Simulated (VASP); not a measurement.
# ZrCu (Pm-3m) in VASP: further runs, part 2 of 2

VASP 6.6.1. Earlier steps stand in the parts before.

## 3. Relaxation of cell and atoms, r2SCAN, target pressure 10 GPa, at which the enthalpy is minimised

POSCAR reads:

```
ZrCu
1.0
    3.2526600000      0.0000000000      0.0000000000
    0.0000000000      3.2526600000      0.0000000000
    0.0000000000      0.0000000000      3.2526600000
Zr Cu
1 1
Direct
    0.5000000000      0.5000000000      0.5000000000
    0.0000000000      0.0000000000      0.0000000000
```

INCAR.step1 reads:

```
  PREC = Accurate
  ENCUT = 600
  ISMEAR = 1
  SIGMA = 0.1
  LREAL = F
  LASPH = T
  NELM = 100
  GGA = PE
  ALGO = Normal
  EDIFF = 1E-4
  LWAVE = T
  LCHARG = F
```

INCAR.step2 reads:

```
  PREC = Accurate
  ENCUT = 600
  EDIFF = 1E-6
  ISMEAR = 1
  SIGMA = 0.1
  LREAL = F
  LASPH = T
  NELM = 100
  ALGO = Normal
  ISIF = 3
  LWAVE = F
  LCHARG = F
  METAGGA = R2SCAN
  LMIXTAU = T
  IBRION = 2
  NSW = 80
  EDIFFG = -0.01
  PSTRESS = 100.0
  ISTART = 1
```

KPOINTS reads:

```
Automatic mesh
0
Gamma
  9 9 9
```

Potentials or basis: VASP PAW PBE potentials, release 64 (Zr_sv, Cu).

Command:

```sh
cat potpaw_PBE.64/Zr_sv/POTCAR potpaw_PBE.64/Cu/POTCAR > POTCAR
cp INCAR.step1 INCAR
mpirun -np 1 vasp_std > vasp.out
cp INCAR.step2 INCAR
mpirun -np 1 vasp_std > vasp.out
```

It took 4.2 min on 1 thread of Intel Xeon 8259CL, shared host; peak memory 0.19 GiB.

Results (log left out):

| Quantity | Value |
| --- | --- |
| Free energy | -33.6973 eV |
| Relaxed volume | 16.08 Å³/atom |
| Relaxed cell | a = 3.180 Å, b = 3.180 Å, c = 3.180 Å, α = 90.00°, β = 90.00°, γ = 90.00° |
| Space group after relaxing (to 0.1 Å) | Pm-3m (No. 221) |
| Energy change on relaxing (the run minimises the enthalpy) | +34.0 meV/atom |
| Ionic steps | 4 |
| Pressure after relaxing | 10.0 GPa |
| Band gap on the k mesh | zero (an odd number of electrons rules out a gap without spin polarisation) |

The path:
| step | energy change (eV) | largest force (eV/Å) | pressure (GPa) | volume (Å³) |
| --- | --- | --- | --- | --- |
| 1 | 0.0000 | 0.0000 | 0.12 | 34.41 |
| 2 | 0.3797 | 0.0000 | 27.15 | 29.39 |
| 3 | 0.0642 | 0.0000 | 9.66 | 32.22 |
| 4 | 0.0680 | 0.0000 | 10.05 | 32.15 |

Final structure:
```cif
data_structure
_symmetry_space_group_name_H-M 'P 1'
_symmetry_Int_Tables_number 1
_cell_length_a 3.1799
_cell_length_b 3.1799
_cell_length_c 3.1799
_cell_angle_alpha 90.000
_cell_angle_beta 90.000
_cell_angle_gamma 90.000
_cell_volume 32.15
loop_
_atom_site_label
_atom_site_type_symbol
_atom_site_fract_x
_atom_site_fract_y
_atom_site_fract_z
_atom_site_occupancy
Zr1 Zr 0.50000 0.50000 0.50000 1
Cu1 Cu 0.00000 0.00000 0.00000 1
```

Levels at points of the mesh, in eV from the Fermi level:
| k point | band 9 | band 10 | band 11 | band 12 | band 13 | band 14 | band 15 |
| --- | --- | --- | --- | --- | --- | --- | --- |
| (0.00, 0.00, 0.00) | -3.34 | -3.34 | -0.08 | -0.08 | 4.63 | 4.63 | 4.63 |

Caveat: the cell is relaxed towards a set pressure, so the run minimises the enthalpy, not the energy; the PAW data sets were made with another functional, which shifts forces and pressure a little.

## 4. Relaxation of cell and atoms, r2SCAN, target pressure 20 GPa, at which the enthalpy is minimised

POSCAR is that of step 3.

INCAR.step1 reads:

```
PREC = Accurate
ENCUT = 600
ISMEAR = 1
SIGMA = 0.1
LREAL = False
LASPH = True
NELM = 60
GGA = PE
ALGO = Normal
EDIFF = 1E-4
LWAVE = True
LCHARG = False
```

INCAR.step2 reads:

```
PREC = Accurate
ENCUT = 600
EDIFF = 1E-6
ISMEAR = 1
SIGMA = 0.1
LREAL = False
LASPH = True
NELM = 60
ALGO = Normal
ISIF = 3
LWAVE = False
LCHARG = False
METAGGA = R2SCAN
LMIXTAU = True
IBRION = 2
NSW = 80
EDIFFG = -0.01
PSTRESS = 200.0
ISTART = 1
```

KPOINTS reads:

```
regular mesh
0
Gamma
  9 9 9
```

Command:

```sh
cat potpaw_PBE.64/Zr_sv/POTCAR potpaw_PBE.64/Cu/POTCAR > POTCAR
cp INCAR.step1 INCAR
mpirun -np 1 vasp_std > vasp.out
cp INCAR.step2 INCAR
mpirun -np 1 vasp_std > vasp.out
```

It took 6 min on 1 thread of Intel Xeon 8259CL, shared host; peak memory 0.19 GiB.

Results (log left out):

```yaml
Free_energy: -33.5384 eV
Relaxed_volume: 15.22 Å³/atom
Relaxed_cell: a = 3.122 Å, b = 3.122 Å, c = 3.122 Å, α = 90.00°, β = 90.00°, γ = 90.00°
Space_group_after_relaxing_to_0.1_Å: Pm-3m (No. 221)
Energy_change_on_relaxing_the_run_minimises_the_enthalpy: +113.5 meV/atom
Ionic_steps: 7
Pressure_after_relaxing: 20.0 GPa
Band_gap_on_the_k_mesh: zero (an odd number of electrons rules out a gap without spin polarisation)
```

The path:
| step | energy change (eV) | largest force (eV/Å) | pressure (GPa) | volume (Å³) |
| --- | --- | --- | --- | --- |
| 1 | 0.0000 | 0.0000 | 0.12 | 34.41 |
| 2 | 1.8121 | 0.0000 | 79.68 | 24.84 |
| 3 | 0.1997 | 0.0000 | 18.42 | 30.66 |
| 4 | 0.2232 | 0.0000 | 19.79 | 30.46 |
| 5 | 0.2327 | 0.0000 | 20.33 | 30.39 |
| 6 | 0.2175 | 0.0000 | 19.45 | 30.51 |
| 7 | 0.2269 | 0.0000 | 20.03 | 30.43 |

Final structure:
```
CELL_PARAMETERS angstrom
3.12208 0.00000 0.00000
0.00000 3.12208 0.00000
0.00000 0.00000 3.12208
ATOMIC_POSITIONS crystal
Zr 0.50000 0.50000 0.50000
Cu 0.00000 0.00000 0.00000
```

Levels at points of the mesh, in eV from the Fermi level:
| k point | band 8 | band 9 | band 10 | band 11 | band 12 | band 13 | band 14 | band 15 |
| --- | --- | --- | --- | --- | --- | --- | --- | --- |
| (0.00, 0.00, 0.00) | -3.52 | -3.52 | -3.52 | -0.11 | -0.11 | 4.90 | 4.90 | 4.90 |

Caveat: the cell is relaxed towards a set pressure, so the run minimises the enthalpy, not the energy; the PAW data sets were made with another functional, which shifts forces and pressure a little.

## 5. Relaxation of cell and atoms, r2SCAN, target pressure 30 GPa, at which the enthalpy is minimised

POSCAR is that of step 4.

INCAR.step1 reads:

```
SYSTEM = ZrCu
  PREC = Accurate
  ENCUT = 600
  ISMEAR = 1
  SIGMA = 0.1
  LREAL = .False.
  LASPH = .True.
  NELM = 60
  GGA = PE
  ALGO = Normal
  EDIFF = 1E-4
  LWAVE = .True.
  LCHARG = .False.
```

INCAR.step2 reads:

```
SYSTEM = ZrCu
  PREC = Accurate
  ENCUT = 600
  EDIFF = 1E-6
  ISMEAR = 1
  SIGMA = 0.1
  LREAL = .False.
  LASPH = .True.
  NELM = 60
  ALGO = Normal
  ISIF = 3
  LWAVE = .False.
  LCHARG = .False.
  METAGGA = R2SCAN
  LMIXTAU = .True.
  IBRION = 2
  NSW = 80
  EDIFFG = -0.01
  PSTRESS = 300.0
  ISTART = 1
```

KPOINTS reads:

```
Automatic mesh
0
Gamma
  9 9 9
  0 0 0
```

Command:

```sh
cat potpaw_PBE.64/Zr_sv/POTCAR potpaw_PBE.64/Cu/POTCAR > POTCAR
cp INCAR.step1 INCAR
mpirun -np 1 vasp_std > vasp.out
cp INCAR.step2 INCAR
mpirun -np 1 vasp_std > vasp.out
```

Wall time 5.5 min (1 thread of Intel Xeon 8259CL, shared host); peak memory 0.19 GiB.

It converged, with:

- Free energy: -33.3291 eV
- Relaxed volume: 14.54 Å³/atom
- Relaxed cell: a = 3.075 Å, b = 3.075 Å, c = 3.075 Å, α = 90.00°, β = 90.00°, γ = 90.00°
- Space group after relaxing (to 0.1 Å): Pm-3m (No. 221)
- Energy change on relaxing (the run minimises the enthalpy): +218.1 meV/atom
- Ionic steps: 5
- Pressure after relaxing: 30.1 GPa
- Band gap on the k mesh: zero (an odd number of electrons rules out a gap without spin polarisation)

Step by step:
```tsv
step	energy change (eV)	largest force (eV/Å)	pressure (GPa)	volume (Å³)
1	0.0000	0.0000	0.12	34.41
2	4.9031	0.0000	175.87	20.78
3	0.3400	0.0000	25.47	29.63
4	0.4111	0.0000	28.86	29.22
5	0.4362	0.0000	30.05	29.08
```

Final structure:
```
CELL_PARAMETERS angstrom
3.07511 0.00000 0.00000
0.00000 3.07511 0.00000
0.00000 0.00000 3.07511
ATOMIC_POSITIONS crystal
Zr 0.50000 0.50000 0.50000
Cu 0.00000 0.00000 0.00000
```

Levels at points of the mesh, in eV from the Fermi level:
| k point | band 8 | band 9 | band 10 | band 11 | band 12 | band 13 | band 14 | band 15 |
| --- | --- | --- | --- | --- | --- | --- | --- | --- |
| (0.00, 0.00, 0.00) | -3.69 | -3.69 | -3.69 | -0.14 | -0.14 | 5.12 | 5.12 | 5.12 |

Caveat: the cell is relaxed towards a set pressure, so the run minimises the enthalpy, not the energy; the volume moved by over 15 % at a fixed basis, so the end points are rough; the PAW data sets were made with another functional, which shifts forces and pressure a little.

## 6. Relaxation of cell and atoms, r2SCAN, target pressure 40 GPa, at which the enthalpy is minimised

POSCAR is that of step 5.

INCAR.step1 reads:

```
PREC = Accurate
ENCUT = 600
ISMEAR = 1
SIGMA = 0.1
LREAL = False
LASPH = True
NELM = 80
GGA = PE
ALGO = Normal
EDIFF = 1E-4
LWAVE = True
LCHARG = False
```

INCAR.step2 reads:

```
PREC = Accurate
ENCUT = 600
EDIFF = 1E-6
ISMEAR = 1
SIGMA = 0.1
LREAL = False
LASPH = True
NELM = 80
ALGO = Normal
ISIF = 3
LWAVE = False
LCHARG = False
METAGGA = R2SCAN
LMIXTAU = True
IBRION = 2
NSW = 80
EDIFFG = -0.01
PSTRESS = 400.0
ISTART = 1
```

KPOINTS reads:

```
Automatic mesh
0
Gamma
  9 9 9
```

Potentials or basis: VASP PAW PBE potentials, release 64 (Zr_sv, Cu).

Command:

```sh
cat potpaw_PBE.64/Zr_sv/POTCAR potpaw_PBE.64/Cu/POTCAR > POTCAR
cp INCAR.step1 INCAR
mpirun -np 1 vasp_std > vasp.out
cp INCAR.step2 INCAR
mpirun -np 1 vasp_std > vasp.out
```

Wall time 5 min (1 thread of Intel Xeon 8259CL, shared host); peak memory 0.2 GiB.

The run converged. Its results:

| Item | Value |
| --- | --- |
| Free energy | -33.0867 eV |
| Relaxed volume | 13.98 Å³/atom |
| Relaxed cell | a = 3.035 Å, b = 3.035 Å, c = 3.035 Å, α = 90.00°, β = 90.00°, γ = 90.00° |
| Space group after relaxing (to 0.1 Å) | Pm-3m (No. 221) |
| Energy change on relaxing (the run minimises the enthalpy) | +339.3 meV/atom |
| Ionic steps | 5 |
| Pressure after relaxing | 40.0 GPa |
| Band gap on the k mesh | zero (an odd number of electrons rules out a gap without spin polarisation) |

The path:
```tsv
step	energy change (eV)	largest force (eV/Å)	pressure (GPa)	volume (Å³)
1	0.0000	0.0000	0.12	34.41
2	10.5602	0.0000	350.54	17.19
3	0.4517	0.0000	30.63	29.00
4	0.5916	0.0000	36.55	28.33
5	0.6786	0.0000	39.99	27.96
```

Final structure:
```cif
data_structure
_symmetry_space_group_name_H-M 'P 1'
_symmetry_Int_Tables_number 1
_cell_length_a 3.0352
_cell_length_b 3.0352
_cell_length_c 3.0352
_cell_angle_alpha 90.000
_cell_angle_beta 90.000
_cell_angle_gamma 90.000
_cell_volume 27.96
loop_
_atom_site_label
_atom_site_type_symbol
_atom_site_fract_x
_atom_site_fract_y
_atom_site_fract_z
_atom_site_occupancy
Zr1 Zr 0.50000 0.50000 0.50000 1
Cu1 Cu 0.00000 0.00000 0.00000 1
```

Levels at points of the mesh, in eV from the Fermi level:
| k point | band 8 | band 9 | band 10 | band 11 | band 12 | band 13 | band 14 | band 15 |
| --- | --- | --- | --- | --- | --- | --- | --- | --- |
| (0.00, 0.00, 0.00) | -3.85 | -3.85 | -3.85 | -0.19 | -0.19 | 5.30 | 5.30 | 5.30 |

Caveat: the cell is relaxed towards a set pressure, so the run minimises the enthalpy, not the energy; the volume moved by over 15 % at a fixed basis, so the end points are rough; the PAW data sets were made with another functional, which shifts forces and pressure a little.

## 7. The runs side by side

| cell | gap on the mesh (eV) | pressure (GPa) |
| --- | --- | --- |
| relaxed | none | 0.0 |
| relaxed to 10 GPa | none | 10.0 |
| relaxed to 20 GPa | none | 20.0 |
| relaxed to 30 GPa | none | 30.1 |
| relaxed to 40 GPa | none | 40.0 |

Alike in all rows: task relaxation of cell and atoms; level r2SCAN; potentials or basis VASP PAW PBE potentials, release 64 (Zr_sv, Cu); no spin polarisation; k mesh 9 × 9 × 9; cutoff (eV) 600; smearing methfessel-paxton 0.1 eV.

Caveats: the PAW data sets were made with another functional, which shifts forces and pressure a little; the cell is relaxed towards a set pressure, so the run minimises the enthalpy, not the energy (at least some runs); the volume moved by over 15 % at a fixed basis, so the end points are rough (at least some runs).

Absolute energies hang on the potentials; compare differences alone.
